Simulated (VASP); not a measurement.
# MgPd (Pm-3m) in VASP: notebook

Runs on MgPd. Level: PBEsol. Tasks: single point, relaxation of cell and atoms.

All numbers are computed with VASP 6.6.1; they aren't measurements. Logs are shortened: lines on timing, memory, paths and dates and some standing lists are left out, and cuts for length are marked.

### 1 The cell of the first run

It takes space group Pm-3m (No. 221, cubic). Conventional cell: a = 3.143 Å, b = 3.143 Å, c = 3.143 Å, α = 90.00°, β = 90.00°, γ = 90.00°. Mg (site symmetry m-3m) has 8 Pd at 2.72 Å and 6 Mg at 3.14 Å within 3.6 Å. Within 3.6 Å of Pd (site symmetry m-3m) lie 8 Mg at 2.72 Å and 6 Pd at 3.14 Å.

### 2 Single point, PBEsol

INCAR reads:

```
PREC = Accurate
ENCUT = 600
EDIFF = 1E-6
ISMEAR = -1
SIGMA = 0.1
LREAL = F
LASPH = T
NELM = 120
ALGO = Normal
ISIF = 2
LWAVE = F
LCHARG = T
GGA = PS
LELF = T
LVHAR = T
NBANDS = 13
GGA_COMPAT = F
```

KPOINTS reads:

```
Automatic mesh
0
Gamma
  10 10 10
```

POSCAR reads:

```
MgPd
1.0
    3.1428677834      0.0000000000      0.0000000000
    0.0000000000      3.1428677834      0.0000000000
    0.0000000000      0.0000000000      3.1428677834
Mg Pd
1 1
Direct
    0.0000000000      0.0000000000      0.0000000000
    0.5000000000      0.5000000000      0.5000000000
```

Potentials or basis: VASP PAW PBE potentials, release 64 (Mg, Pd).

Launch:

```sh
$ cat potpaw_PBE.64/Mg/POTCAR potpaw_PBE.64/Pd/POTCAR > POTCAR
$ mpirun -np 1 vasp_std > vasp.out
```

OUTCAR:

```text
PREC = Accurate
   ENCUT = 600
   EDIFF = 1E-6
   ISMEAR = -1
   LREAL = F
   LASPH = T
   NELM = 120
   ISIF = 2
   GGA = PS

 ion  position               nearest neighbor table
   1  0.000  0.000  0.000-   2 2.72   2 2.72   2 2.72   2 2.72   2 2.72   2 2.72   2 2.72   2 2.72

   2  0.500  0.500  0.500-   1 2.72   1 2.72   1 2.72   1 2.72   1 2.72   1 2.72   1 2.72   1 2.72

  LATTYP: Found a simple cubic cell.
 ALAT       =     3.1428677834

  Lattice vectors:

 A1 = (   3.1428677834,   0.0000000000,   0.0000000000)
 A2 = (   0.0000000000,   3.1428677834,   0.0000000000)
 A3 = (   0.0000000000,   0.0000000000,   3.1428677834)

Analysis of symmetry for initial positions (statically):
=====================================================================
 Subroutine PRICEL returns:
 Original cell was already a primitive cell.

 Routine SETGRP: Setting up the symmetry group for a
 simple cubic supercell.

 Subroutine GETGRP returns: Found 48 space group operations
 (whereof 48 operations were pure point group operations)
 out of a pool of 48 trial point group operations.

The static configuration has the point symmetry O_h .

Analysis of symmetry for dynamics (positions and initial velocities):
=====================================================================
 Subroutine PRICEL returns:
 Original cell was already a primitive cell.

 Routine SETGRP: Setting up the symmetry group for a
 simple cubic supercell.

 Subroutine GETGRP returns: Found 48 space group operations
 (whereof 48 operations were pure point group operations)
 out of a pool of 48 trial point group operations.

The dynamic configuration has the point symmetry O_h .

 Subroutine INISYM returns: Found 48 space group operations
 (whereof 48 operations are pure point group operations),
 and found     1 'primitive' translations

----------------------------------------------------------------------------------------

                                     Primitive cell

  volume of cell :      31.0440

  direct lattice vectors                    reciprocal lattice vectors
     3.142867783  0.000000000  0.000000000     0.318180741  0.000000000  0.000000000
     0.000000000  3.142867783  0.000000000     0.000000000  0.318180741  0.000000000
     0.000000000  0.000000000  3.142867783     0.000000000  0.000000000  0.318180741

  length of vectors
     3.142867783  3.142867783  3.142867783     0.318180741  0.318180741  0.318180741

  position of ions in fractional coordinates (direct lattice)
     0.000000000  0.000000000  0.000000000
[... 89 lines left out ...]
   NELECT =      12.0000    total number of electrons
   NUPDOWN=      -1.0000    fix difference up-down
   EMIN   =  10.00;   EMAX   =-10.00  energy-range for DOS
   EFERMI =   0.00;   METHOD = LEGACY
   ISMEAR =    -1;   SIGMA  =   0.10  broadening in eV -4-tet -1-fermi 0-gaus
   EFERMI_NEDOS =   21; number of points for ismear=-14 and -15
   IALGO  =     38    algorithm
   IMIX   =      4    mixing-type and parameters
     AMIX     =   0.40;   BMIX     =  1.00
     AMIX_MAG =   1.60;   BMIX_MAG =  1.00
  volume/ion in A,a.u.               =      15.52       104.75
  Fermi-wavevector in a.u.,A,eV,Ry     =   1.192548  2.253589 19.349802  1.422170
  Thomas-Fermi vector in A             =   2.328583
   LORBIT       =      0    0 simple, 1 ext, 2 COOP (PROOUT), +10 PAW based schemes
   GGA     = PS    functional components
   LHFCALC =     F    Hartree Fock is set to
   AEXX    =    0.0000 exact exchange contribution
   IVDW    =     0    specifies the selected vdW correction
   LEPSILON=     F    determine dielectric tensor
   LRPA    =     F    only Hartree local field effects (RPA)
 non-spin polarized calculation
  energy-cutoff  :      600.00
  volume of cell :       31.04
 maximum number of plane-waves:      1064
 NGX is ok and might be reduce to    28
   NGX = 13   NGY = 13   NGZ = 13

 number of electron      12.0000000 magnetization

 Free energy of the ion-electron system (eV)
  ---------------------------------------------------
  ext. energy  EPLUGINS =         0.00000000
  ---------------------------------------------------
  free energy    TOTEN  =        -9.10533857 eV

  energy without entropy =       -9.07800080  energy(sigma->0) =       -9.09166968

 E-fermi :   6.8153     XC(G=0): -11.4249

 val. band max:        6.8145306477   @ k =   0.5000   0.3000   0.2000
 cond. band min:       6.9069073886   @ k =   0.5000   0.3000   0.2000
 fundamental gap:      0.0923767409
 Fermi energy:         6.8153324565

 k-point     1 :       0.0000    0.0000    0.0000
  band No.  band energies     occupation
      1      -0.9025      2.00000
      2       2.7104      2.00000
      3       2.7104      2.00000
      4       4.7604      2.00000
      5       4.7604      2.00000
      6       4.7604      2.00000
      7      13.9416      0.00000
      8      13.9416      0.00000
      9      13.9416      0.00000
     10      16.7404      0.00000
     11      16.7404      0.00000
     12      21.5297      0.00000
     13      26.3898      0.00000
[... 354 lines left out ...]
  band No.  band energies     occupation
      1       0.7899      2.00000
      2       3.0753      2.00000
      3       3.2440      2.00000
      4       4.1059      2.00000
      5       4.2517      2.00000
      6       4.6573      2.00000
      7       8.9656      0.00000
      8      14.0509      0.00000
      9      14.7116      0.00000
     10      17.3403      0.00000
     11      20.7460      0.00000
     12      21.1872      0.00000
     13      21.9199      0.00000

 [... further k-points ...]

------------------------ aborting loop because EDIFF is reached ----------------------------------------

  FORCE on cell =-STRESS in cart. coord.  units (eV):
  Direction    XX          YY          ZZ          XY          YZ          ZX
  --------------------------------------------------------------------------------------
  -------------------------------------------------------------------------------------
  Total       -0.0040225     -0.0040225     -0.0040225      0.0000000      0.0000000     -0.0000000
  in kB       -0.2075997     -0.2075997     -0.2075997      0.0000000      0.0000000     -0.0000000
  external PRESSURE =      -0.2075997 kB  Pullay stress =       0.0000000 kB

 VOLUME and BASIS-vectors are now :
 -----------------------------------------------------------------------------
  energy-cutoff  :      600.00
  volume of cell :       31.04
      direct lattice vectors                 reciprocal lattice vectors
     3.142867783  0.000000000  0.000000000     0.318180741  0.000000000  0.000000000
     0.000000000  3.142867783  0.000000000     0.000000000  0.318180741  0.000000000
     0.000000000  0.000000000  3.142867783     0.000000000  0.000000000  0.318180741

 POSITION                                       TOTAL-FORCE (eV/Angst)
 -----------------------------------------------------------------------------------
      0.00000      0.00000      0.00000         0.000000      0.000000      0.000000
      1.57143      1.57143      1.57143         0.000000      0.000000      0.000000
 -----------------------------------------------------------------------------------
    total drift:                                0.000000      0.000000      0.000000

  FREE ENERGIE OF THE ION-ELECTRON SYSTEM (eV)
  ---------------------------------------------------
  free  energy   TOTEN  =        -9.1053385674 eV

  energy  without entropy=       -9.0780008009  energy(sigma->0) =       -9.09166968
```

It took 14 s on 1 thread of Intel Xeon 8481C, shared host; peak memory 0.18 GiB.

Results:

* Free energy: -9.1053 eV
* Pressure: 0.0 GPa
* Band gap on the k mesh: zero (bands 6 and 7 overlap by 3.70 eV)

Caveat: the PAW data sets were made with another functional, which shifts forces and pressure a little.

### 3 Relaxation of cell and atoms, PBEsol

This run uses another cell than the first one, of 15.78 Å³/atom.

INCAR reads:

```
PREC = Accurate ; ENCUT = 600
EDIFF = 1E-7 ; ISMEAR = -1
SIGMA = 0.1 ; LREAL = False
LASPH = True ; NELM = 120
ALGO = Normal ; ISIF = 3
LWAVE = False ; LCHARG = False
GGA = PS ; IBRION = 2
NSW = 100 ; EDIFFG = -0.002
GGA_COMPAT = False ; NELMIN = 4
```

KPOINTS is that of step 2.

POSCAR reads:

```
MgPd
1.0
    3.1600000000      0.0000000000      0.0000000000
    0.0000000000      3.1600000000      0.0000000000
    0.0000000000      0.0000000000      3.1600000000
Mg Pd
1 1
Direct
    0.0000000000      0.0000000000      0.0000000000
    0.5000000000      0.5000000000      0.5000000000
```

Potentials or basis: VASP PAW PBE potentials, release 64 (Mg, Pd).

Launch:

```sh
$ cat potpaw_PBE.64/Mg/POTCAR potpaw_PBE.64/Pd/POTCAR > POTCAR
$ mpirun -np 1 vasp_std > vasp.out
```

Wall time 25 s (1 thread of Intel Xeon 8481C, shared host); peak memory 0.18 GiB.

The run converged. Its results:

| Item | Value |
| --- | --- |
| Free energy | -9.1055 eV |
| Relaxed volume | 15.52 Å³/atom |
| Relaxed cell | a = 3.143 Å, b = 3.143 Å, c = 3.143 Å, α = 90.00°, β = 90.00°, γ = 90.00° |
| Space group after relaxing (to 0.1 Å) | Pm-3m (No. 221) |
| Energy gained by relaxing | 1.4 meV/atom |
| Ionic steps | 3 |
| Pressure after relaxing | 0.0 GPa |
| Band gap on the k mesh | zero (bands 6 and 7 overlap by 3.70 eV) |

Step by step:
```tsv
step	energy change (eV)	largest force (eV/Å)	pressure (GPa)	volume (Å³)
1	0.0000	0.0000	-1.68	31.55
2	-0.0022	0.0000	0.82	30.81
3	-0.0027	0.0000	0.00	31.04
```

Final structure:
```
CELL_PARAMETERS angstrom
3.14268 0.00000 0.00000
0.00000 3.14268 0.00000
0.00000 0.00000 3.14268
ATOMIC_POSITIONS crystal
Mg 0.00000 0.00000 0.00000
Pd 0.50000 0.50000 0.50000
```

Levels at points of the mesh, in eV from the Fermi level:
```
           k point  band 4  band 5  band 6  band 7  band 8  band 9
(0.00, 0.00, 0.00)   -2.06   -2.06   -2.06    7.13    7.13    7.13
(0.50, 0.00, 0.00)   -2.84   -2.84   -1.95   -0.26    8.54   10.47
(0.50, 0.50, 0.00)   -2.72   -1.33   -0.26   -0.26    2.70    5.35
(0.50, 0.50, 0.50)   -1.29   -1.29    3.43    3.43    3.43    6.48
```

Caveat: the PAW data sets were made with another functional, which shifts forces and pressure a little.

The gap in the log of VASP goes by the Fermi energy; the results here count the filled bands.